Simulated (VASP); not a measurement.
# GeSb4Te7 in VASP: further runs, part 2 of 2

VASP 6.6.1. Earlier steps stand in the parts before.

## Step 4: Single point, PBE (uniaxial x strain +0.5%)

Contents of INCAR:

```
  PREC = Accurate
  ENCUT = 520
  EDIFF = 1E-7
  ISMEAR = 0
  SIGMA = 0.01
  LREAL = F
  LASPH = T
  NELM = 60
  ALGO = Normal
  ISIF = 2
  LWAVE = F
  LCHARG = F
  GGA = PE
  NBANDS = 50
  LUSENCCL = F
```

Contents of KPOINTS:

```
regular mesh
0
Gamma
  6 6 1
```

Contents of POSCAR:

```
GeSb4Te7
1.0
    4.3107467597      0.0000000000      0.0000000000
   -2.1553733798      3.7146429882      0.0000000000
    0.0000000000      0.0000000000     24.6377784500
Ge Sb Te
1 4 7
Direct
    0.0000000000      0.0000000000      0.5000000000
    0.6660388092      0.3320776184      0.9189362912
    0.3323029616      0.6646059231      0.3489416402
    0.3339611908      0.6679223816      0.0810637088
    0.6676970384      0.3353940769      0.6510583598
    0.3323071375      0.6646142749      0.8492221126
    0.6676928625      0.3353857251      0.1507778874
    0.0013963797      0.0027927594      0.7203131012
    0.6663126750      0.3326253501      0.4311432343
    0.3336873250      0.6673746499      0.5688567657
    0.0000000000      0.0000000000      0.0000000000
   -0.0013963797     -0.0027927594      0.2796868988
```

Potentials or basis: VASP PAW PBE potentials, release 64 (Ge_d, Sb, Te).

Started as:

```
$ cat potpaw_PBE.64/Ge_d/POTCAR potpaw_PBE.64/Sb/POTCAR potpaw_PBE.64/Te/POTCAR > POTCAR
$ mpirun -np 1 vasp_std > vasp.out
```

OUTCAR:

```text
PREC = Accurate
   ENCUT = 520
   EDIFF = 1E-7
   ISMEAR = 0
   LREAL = F
   LASPH = T
   NELM = 60
   ISIF = 2
   GGA = PE

 ion  position               nearest neighbor table
   1  0.000  0.000  0.500-  10 3.00   9 3.00   9 3.01  10 3.01   9 3.01  10 3.01
   2  0.666  0.332  0.919-   6 3.02   6 3.02   6 3.02  11 3.19  11 3.19  11 3.19
   3  0.332  0.665  0.349-  12 3.01  12 3.01  12 3.01   9 3.20   9 3.20   9 3.20
   4  0.334  0.668  0.081-   7 3.02   7 3.02   7 3.02  11 3.19  11 3.19  11 3.19
   5  0.668  0.335  0.651-   8 3.01   8 3.01   8 3.01  10 3.20  10 3.20  10 3.20
[... 909 lines left out ...]
 -----------------------------------------------------------------------------
  energy-cutoff  :      520.00
  volume of cell :      394.52
      direct lattice vectors                 reciprocal lattice vectors
     4.310746760  0.000000000  0.000000000     0.231978368  0.134602437 -0.000000000
    -2.155373380  3.714642988  0.000000000     0.000000000  0.269204875  0.000000000
     0.000000000  0.000000000 24.637778450     0.000000000 -0.000000000  0.040588075

 POSITION                                       TOTAL-FORCE (eV/Angst)
 -----------------------------------------------------------------------------------
      0.00000      0.00000     12.31889         0.000000      0.000000      0.000000
      2.15537      1.23355     22.64055        -0.000000     -0.000297      0.026558
      0.00000      2.46877      8.59715        -0.000000     -0.000435      0.029551
      0.00000      2.48109      1.99723         0.000000      0.000297     -0.026558
      2.15537      1.24587     16.04063         0.000000      0.000435     -0.029551
      0.00000      2.46880     20.92295        -0.000000     -0.000239     -0.028919
      2.15537      1.24584      3.71483         0.000000      0.000239      0.028919
      0.00000      0.01037     17.74691        -0.000000     -0.000131      0.029664
      2.15537      1.23558     10.62241         0.000000      0.000191     -0.012104
      0.00000      2.47906     14.01537        -0.000000     -0.000191      0.012104
      0.00000      0.00000      0.00000         0.000000      0.000000      0.000000
      2.15537      3.70427      6.89086         0.000000      0.000131     -0.029664
 -----------------------------------------------------------------------------------
    total drift:                                0.000000     -0.000000      0.000000

  FREE ENERGIE OF THE ION-ELECTRON SYSTEM (eV)
  ---------------------------------------------------
  free  energy   TOTEN  =       -44.5765418003 eV

  energy  without entropy=      -44.5765418003  energy(sigma->0) =      -44.57654180
```

stdout:

```text
[vt-gpu-oi-0:19554] opal_ifinit: socket() failed with errno=97
 Offloading initialized ...    1 GPUs detected
 POSCAR found type information on POSCAR GeSbTe
 POSCAR found :  3 types and      12 ions
 scaLAPACK will be used selectively (only on CPU)
 LDA part: xc-table for (Slater+PW92), standard interpolation
 POSCAR, INCAR and KPOINTS ok, starting setup
 FFT: planning ... GRIDC
 FFT: planning ... GRID_SOFT
 FFT: planning ... GRID
 WAVECAR not read
 entering main loop
```

Run time: 1.7 min. Hardware: 1 × NVIDIA H100 80GB with 1 thread of Intel Xeon Platinum 8481C at 2.70GHz (Sapphire Rapids), shared host; peak memory 1.5 GiB.

What came out:

- Free energy: -44.5765 eV
- Pressure: 0.2 GPa
- Largest force: 0.030 eV/Å
- Band gap on the k mesh: 0.58 eV

Forces in eV/Å, atoms in the order of the input:
```
Ge   0.000  0.000  0.000
Sb   0.000  0.000  0.027
Sb   0.000  0.000  0.030
Sb   0.000  0.000 -0.027
Sb   0.000  0.000 -0.030
Te   0.000  0.000 -0.029
Te   0.000  0.000  0.029
Te   0.000  0.000  0.030
Te   0.000  0.000 -0.012
Te   0.000  0.000  0.012
Te   0.000  0.000  0.000
Te   0.000  0.000 -0.030
```

Stress tensor (GPa, compression positive):
```
0.18 0.00 0.00
0.00 0.44 0.03
0.00 0.03 0.10
```

Levels at points of the mesh, in eV from the valence-band top:
| k point | band 36 | band 37 | band 38 | band 39 | band 40 | band 41 |
| --- | --- | --- | --- | --- | --- | --- |
| (0.00, 0.00, 0.00) | -0.94 | -0.18 | 0.00 | 0.58 | 0.63 | 0.72 |
| (0.50, 0.00, 0.00) | -1.14 | -0.89 | -0.76 | 0.94 | 0.95 | 1.27 |
| (0.00, 0.50, 0.00) | -1.17 | -0.92 | -0.79 | 0.90 | 0.91 | 1.24 |

Caveat: the cell differs from its parent crystal (uniaxial x strain +0.5%); spin-orbit coupling is left out, which moves the levels of the heavy elements; an odd mesh through Γ misses points on the zone boundary, where band edges can lie; this functional lacks dispersion, which binds the layers, so the pressure and a relaxed spacing across them are unreliable.

## Step 5: The runs side by side

```csv
cell,gap on the mesh (eV),pressure (GPa),largest force (eV/Å)
"a = 4.246, b = 4.246, c = 24.391 Å, angles 90.0, 90.0, 120.0°, 12 atoms, atomic positions A",0.60,1.3,0.03
"a = 4.289, b = 4.289, c = 24.638 Å, angles 90.0, 90.0, 120.0°, 12 atoms, atomic positions B",0.59,0.4,0.03
"a = 4.311, b = 4.295, c = 24.638 Å, angles 90.0, 90.0, 120.1°, 12 atoms, atomic positions C",0.58,0.2,0.03
```

Alike in all rows: task single point; level PBE; potentials or basis VASP PAW PBE potentials, release 64 (Ge_d, Sb, Te); no spin polarisation; k mesh 6 × 6 × 1; cutoff (eV) 520; smearing gaussian 0.01 eV.

Caveats: spin-orbit coupling is left out, which moves the levels of the heavy elements; an odd mesh through Γ misses points on the zone boundary, where band edges can lie; this functional lacks dispersion, which binds the layers, so the pressure and a relaxed spacing across them are unreliable.

Total energies depend on the potentials used, so only differences within one code and one set of settings carry meaning.
